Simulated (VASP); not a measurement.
# AlAg in VASP: notebook, part 2 of 2

VASP 6.6.1. The steps go on from the part before.

**4. Single point, r2SCAN**

POSCAR

```
AlAg
1.0
    5.8527740000      0.0000000000      0.0000000000
   -2.9263860000      5.0686500000      0.0000000000
    0.0000000000      0.0000000000      4.4276040000
Al Ag
4 4
Direct
   -0.0095653539     -0.0132220611      0.4949284082
    0.0078778378      0.4891501682      0.5041135115
    0.5061748901      0.0001268582      0.5030185626
    0.4930690442      0.4922312647      0.5021363699
    0.3269870271      0.1619841575      0.0092666372
    0.3498809034      0.6634014974     -0.0008282132
    0.8287928693      0.1708289189     -0.0096388476
    0.8351756752      0.6740646918      0.0083546315
```

INCAR.step1

```
  PREC = Accurate
  ENCUT = 440
  ISMEAR = 1
  SIGMA = 0.05
  LREAL = F
  LASPH = T
  NELM = 120
  NBANDS = 38
  GGA = PE
  ALGO = Normal
  EDIFF = 1E-5
  LWAVE = T
  LCHARG = F
  GGA_COMPAT = F
```

INCAR.step2

```
  PREC = Accurate
  ENCUT = 440
  EDIFF = 1E-6
  ISMEAR = 1
  SIGMA = 0.05
  LREAL = F
  LASPH = T
  NELM = 120
  ALGO = Normal
  ISIF = 2
  LWAVE = F
  LCHARG = T
  METAGGA = R2SCAN
  LMIXTAU = T
  LELF = T
  LVHAR = T
  NBANDS = 38
  ISTART = 1
  GGA_COMPAT = F
```

KPOINTS

```
Automatic mesh
0
Gamma
  2 2 2
```

Run with:

```sh
> cat potpaw_PBE.64/Al/POTCAR potpaw_PBE.64/Ag/POTCAR > POTCAR
> cp INCAR.step1 INCAR
> mpirun -np 1 vasp_std > vasp.out
> cp INCAR.step2 INCAR
> mpirun -np 1 vasp_std > vasp.out
```

Run time: 55 s. Hardware: 1 thread of Intel Xeon 6975P-C (Granite Rapids), shared host; peak memory 0.23 GiB.

It converged, with:

```
Free energy            : -111.4187 eV
Pressure               : 1.1 GPa
Largest force          : 0.491 eV/Å
Band gap on the k mesh : zero (bands 28 and 29 overlap by 1.48 eV)
```

Forces in eV/Å, atoms in the order of the input:
```
Al   0.005 -0.089  0.176
Al  -0.067  0.388 -0.117
Al  -0.291  0.083 -0.069
Al   0.267 -0.131  0.058
Ag   0.037 -0.096 -0.090
Ag  -0.379  0.160  0.043
Ag   0.120  0.054  0.104
Ag   0.308 -0.368 -0.106
```

Stress tensor (GPa, compression positive):
```
 0.00  0.64  0.03
 0.64 -1.89  0.03
 0.03  0.03  5.16
```

Levels at points of the mesh, in eV from the Fermi level:
| k point | band 25 | band 26 | band 27 | band 28 | band 29 | band 30 | band 31 | band 32 |
| --- | --- | --- | --- | --- | --- | --- | --- | --- |
| (0.00, 0.00, 0.00) | -3.49 | -2.52 | -2.44 | -2.41 | -0.04 | 2.39 | 2.45 | 2.61 |
| (0.50, 0.00, 0.00) | -1.02 | -0.92 | 0.01 | 0.08 | 0.42 | 0.53 | 0.82 | 0.84 |
| (0.00, 0.50, 0.00) | -0.98 | -0.93 | -0.01 | 0.11 | 0.40 | 0.55 | 0.81 | 0.88 |
| (0.50, 0.50, 0.00) | -1.09 | -0.85 | -0.04 | 0.14 | 0.39 | 0.55 | 0.76 | 0.90 |
| (0.00, 0.00, 0.50) | -4.24 | -2.05 | -1.96 | -1.94 | -1.34 | -1.29 | -1.17 | 0.90 |
| (0.50, 0.00, 0.50) | -4.28 | -4.09 | -2.09 | -2.03 | 0.76 | 0.97 | 2.01 | 2.20 |
| (0.00, 0.50, 0.50) | -4.29 | -4.07 | -2.11 | -1.97 | 0.83 | 0.88 | 2.07 | 2.10 |
| (0.50, 0.50, 0.50) | -4.27 | -4.12 | -2.12 | -2.02 | 0.81 | 0.97 | 2.03 | 2.16 |

Caveat: the k points lie up to 0.71 Å⁻¹ apart, too coarse for converged energies and pressures of a metal; the PAW data sets were made with another functional, which shifts forces and pressure a little.

**5. Molecular dynamics, r2SCAN**

POSCAR

```
AlAg
1.0
    5.8527740000      0.0000000000      0.0000000000
   -2.9263860000      5.0686500000      0.0000000000
    0.0000000000      0.0000000000      4.4276040000
Al Ag
4 4
Direct
    0.0000000000      0.0000000000      0.5000000000
    0.0000000000      0.5000000000      0.5000000000
    0.5000000000      0.0000000000      0.5000000000
    0.5000000000      0.5000000000      0.5000000000
    0.3333333333      0.1666666667      0.0000000000
    0.3333333333      0.6666666667      0.0000000000
    0.8333333333      0.1666666667      0.0000000000
    0.8333333333      0.6666666667      0.0000000000
```

INCAR.step1

```
ALGO = Normal ; EDIFF = 1E-5
ENCUT = 390 ; GGA = PE
GGA_COMPAT = False ; ISMEAR = 1
ISYM = 0 ; LASPH = True
LCHARG = False ; LREAL = False
LWAVE = True ; MAXMIX = 40
NELM = 120 ; NELMIN = 4
PREC = Normal ; SIGMA = 0.05
```

INCAR.step2

```
ALGO = Normal ; EDIFF = 1E-5
ENCUT = 390 ; GGA_COMPAT = False
IBRION = 0 ; ISIF = 2
ISMEAR = 1 ; ISTART = 1
ISYM = 0 ; LANGEVIN_GAMMA = 10 10
LASPH = True ; LCHARG = True
LMIXTAU = True ; LREAL = False
LWAVE = False ; MAXMIX = 40
MDALGO = 3 ; METAGGA = R2SCAN
NELM = 120 ; NELMIN = 4
NSW = 25 ; POTIM = 2.0
PREC = Normal ; RANDOM_SEED = 351 0 0
SIGMA = 0.05 ; TEBEG = 100.0
TEEND = 100.0
```

KPOINTS

```
k-points
0
Gamma
  2 2 2
```

Potentials or basis: VASP PAW PBE potentials, release 64 (Al, Ag).

Run with:

```sh
> cat potpaw_PBE.64/Al/POTCAR potpaw_PBE.64/Ag/POTCAR > POTCAR
> cp INCAR.step1 INCAR
> mpirun -np 1 vasp_std > vasp.out
> cp INCAR.step2 INCAR
> mpirun -np 1 vasp_std > vasp.out
```

OUTCAR:

```text
EDIFF = 1E-5
   ENCUT = 390
   IBRION = 0
   ISIF = 2
   ISMEAR = 1
   ISTART = 1
   ISYM = 0
   LASPH = True
   LREAL = False
   METAGGA = R2SCAN
   NELM = 120
   NELMIN = 4
   NSW = 25
   POTIM = 2.0
   PREC = Normal
   TEBEG = 100.0

 ion  position               nearest neighbor table
   1  0.000  0.000  0.500-   8 2.78   8 2.78   7 2.78   7 2.78   5 2.78   5 2.78   2 2.93   2 2.93
                             4 2.93   4 2.93   3 2.93   3 2.93
   2  0.000  0.500  0.500-   7 2.78   7 2.78   8 2.78   8 2.78   6 2.78   6 2.78   1 2.93   1 2.93
                             3 2.93   3 2.93   4 2.93   4 2.93
   3  0.500  0.000  0.500-   6 2.78   6 2.78   5 2.78   5 2.78   7 2.78   7 2.78   4 2.93   4 2.93
                             2 2.93   2 2.93   1 2.93   1 2.93
   4  0.500  0.500  0.500-   5 2.78   5 2.78   6 2.78   6 2.78   8 2.78   8 2.78   3 2.93   3 2.93
                             1 2.93   1 2.93   2 2.93   2 2.93
   5  0.333  0.167  0.000-   4 2.78   4 2.78   3 2.78   3 2.78   1 2.78   1 2.78   6 2.93   6 2.93
                             8 2.93   8 2.93   7 2.93   7 2.93
   6  0.333  0.667  0.000-   3 2.78   3 2.78   4 2.78   4 2.78   2 2.78   2 2.78   5 2.93   5 2.93
                             7 2.93   7 2.93   8 2.93   8 2.93
   7  0.833  0.167  0.000-   2 2.78   2 2.78   1 2.78   1 2.78   3 2.78   3 2.78   8 2.93   8 2.93
                             6 2.93   6 2.93   5 2.93   5 2.93
   8  0.833  0.667  0.000-   1 2.78   1 2.78   2 2.78   2 2.78   4 2.78   4 2.78   7 2.93   7 2.93
                             5 2.93   5 2.93   6 2.93   6 2.93
[... 151 lines left out ...]
  in kB      -16.5145659    -16.6641311     47.0121539     -0.0705705     -0.0023933     -0.0013813
  external PRESSURE =       4.6111523 kB  Pullay stress =       0.0000000 kB
[... 133 lines left out ...]
  ENERGY OF THE ELECTRON-ION-THERMOSTAT SYSTEM (eV)
  ---------------------------------------------------
% ion-electron   TOTEN  =      -111.463131  see above
  kinetic energy EKIN   =         0.103643
  kin. lattice  EKIN_LAT=         0.000000  (temperature  100.23 K)
  nose potential ES     =         0.000000
  nose kinetic   EPS    =         0.000000
  ---------------------------------------------------
  total energy   ETOTAL =      -111.359488 eV

[... ionic steps 4 to 22 ...]

--------------------------------------- Ionic step       23  -------------------------------------------

 number of electron      56.0000003 magnetization

------------------------ aborting loop because EDIFF is reached ----------------------------------------
[... 99 lines left out ...]
--------------------------------------- Ionic step       25  -------------------------------------------

 number of electron      56.0000010 magnetization

 Free energy of the ion-electron system (eV)
  ---------------------------------------------------
  ext. energy  EPLUGINS =         0.00000000
  ---------------------------------------------------
  free energy    TOTEN  =      -111.46145919 eV

  energy without entropy =     -111.46189679  energy(sigma->0) =     -111.46160505

 E-fermi :   9.4466     XC(G=0): -12.2018

 val. band max:        9.4161951880   @ k =   0.0000   0.0000   0.0000
 cond. band min:       9.4807676731   @ k =   0.0000   0.5000   0.0000
 fundamental gap:      0.0645724851
 Fermi energy:         9.4466197817

 k-point     1 :       0.0000    0.0000    0.0000
  band No.  band energies     occupation
      1      -2.0225      2.00000
      2       1.6335      2.00000
      3       1.6494      2.00000
      4       1.6536      2.00000
      5       1.9514      2.00000
      6       2.0936      2.00000
[... 318 lines left out ...]
  ENERGY OF THE ELECTRON-ION-THERMOSTAT SYSTEM (eV)
  ---------------------------------------------------
% ion-electron   TOTEN  =      -111.461459  see above
  kinetic energy EKIN   =         0.077884
  kin. lattice  EKIN_LAT=         0.000000  (temperature   75.32 K)
  nose potential ES     =         0.000000
  nose kinetic   EPS    =         0.000000
  ---------------------------------------------------
  total energy   ETOTAL =      -111.383575 eV
```

OUTCAR.step1:

```text
EDIFF = 1E-5
   ENCUT = 390
   GGA = PE
   ISMEAR = 1
[... 485 lines left out ...]
      1.46319      0.84478      0.00000         0.000063     -0.000021     -0.000000
      0.00000      3.37910      0.00000         0.000010      0.000060     -0.000000
      4.38958      0.84478      0.00000        -0.000049     -0.000025     -0.000000
      2.92639      3.37910      0.00000         0.000007     -0.000034      0.000001
 -----------------------------------------------------------------------------------
    total drift:                                0.000037     -0.000018      0.000001

  FREE ENERGIE OF THE ION-ELECTRON SYSTEM (eV)
  ---------------------------------------------------
  free  energy   TOTEN  =       -25.1042790210 eV

  energy  without entropy=      -25.0949450480  energy(sigma->0) =      -25.10116770
```

Run time: 4.9 min. Hardware: 1 thread of Intel Xeon 6975P-C (Granite Rapids), shared host; peak memory 0.2 GiB.

Step by step:
| step | potential energy change (eV) | largest force (eV/Å) | pressure (GPa) | volume (Å³) | temperature (K) |
| --- | --- | --- | --- | --- | --- |
| 1 | 0.0000 | 0.0000 | 0.46 | 131.35 | 97 |
| 2 | 0.0001 | 0.0705 | 0.47 | 131.35 | 99 |
| 3 | 0.0008 | 0.1431 | 0.48 | 131.35 | 100 |
| 4 | 0.0017 | 0.2113 | 0.49 | 131.35 | 92 |
| 5 | 0.0030 | 0.2697 | 0.51 | 131.35 | 92 |
| 6 | 0.0050 | 0.3226 | 0.53 | 131.35 | 93 |
| 7 | 0.0074 | 0.3669 | 0.56 | 131.35 | 89 |
| 8 | 0.0098 | 0.4003 | 0.59 | 131.35 | 96 |
| 9 | 0.0126 | 0.4274 | 0.63 | 131.35 | 103 |
| 10 | 0.0155 | 0.4474 | 0.66 | 131.35 | 103 |
| 11 | 0.0192 | 0.4677 | 0.71 | 131.35 | 96 |
| 12 | 0.0221 | 0.4808 | 0.74 | 131.35 | 89 |
| 13 | 0.0249 | 0.4903 | 0.77 | 131.35 | 85 |
| 14 | 0.0272 | 0.4996 | 0.81 | 131.35 | 78 |
| 15 | 0.0293 | 0.5113 | 0.84 | 131.35 | 67 |
| 16 | 0.0307 | 0.5157 | 0.86 | 131.35 | 64 |
| 17 | 0.0309 | 0.5122 | 0.88 | 131.35 | 62 |
| 18 | 0.0299 | 0.5119 | 0.89 | 131.35 | 56 |
| 19 | 0.0272 | 0.5036 | 0.89 | 131.35 | 58 |
| 20 | 0.0231 | 0.4844 | 0.88 | 131.35 | 63 |
| 21 | 0.0187 | 0.4661 | 0.87 | 131.35 | 64 |
| 22 | 0.0148 | 0.4469 | 0.86 | 131.35 | 74 |
| 23 | 0.0102 | 0.4166 | 0.85 | 131.35 | 83 |
| 24 | 0.0058 | 0.3797 | 0.84 | 131.35 | 81 |
| 25 | 0.0025 | 0.3461 | 0.83 | 131.35 | 75 |

Caveat: the k points lie up to 0.71 Å⁻¹ apart; the PAW data sets were made with another functional, which shifts forces and pressure a little.

**6. Summary**

```tsv
task	cell	cutoff (eV)	gap on the mesh (eV)	pressure (GPa)	largest force (eV/Å)
single point	as given, atomic positions A	440	none	0.8	0.24
single point	as given, atomic positions B	440	none	1.0	0.37
single point	as given, atomic positions C	440	none	1.1	0.49
molecular dynamics	as given, atomic positions D	390	-	-	-
```

Alike in all rows: level r2SCAN; potentials or basis VASP PAW PBE potentials, release 64 (Al, Ag); no spin polarisation; k mesh 2 × 2 × 2; smearing methfessel-paxton 0.05 eV.

Caveats: all runs use coarse meshes; the PAW data sets were made with another functional, which shifts forces and pressure a little.

Absolute energies hang on the potentials; compare differences alone.
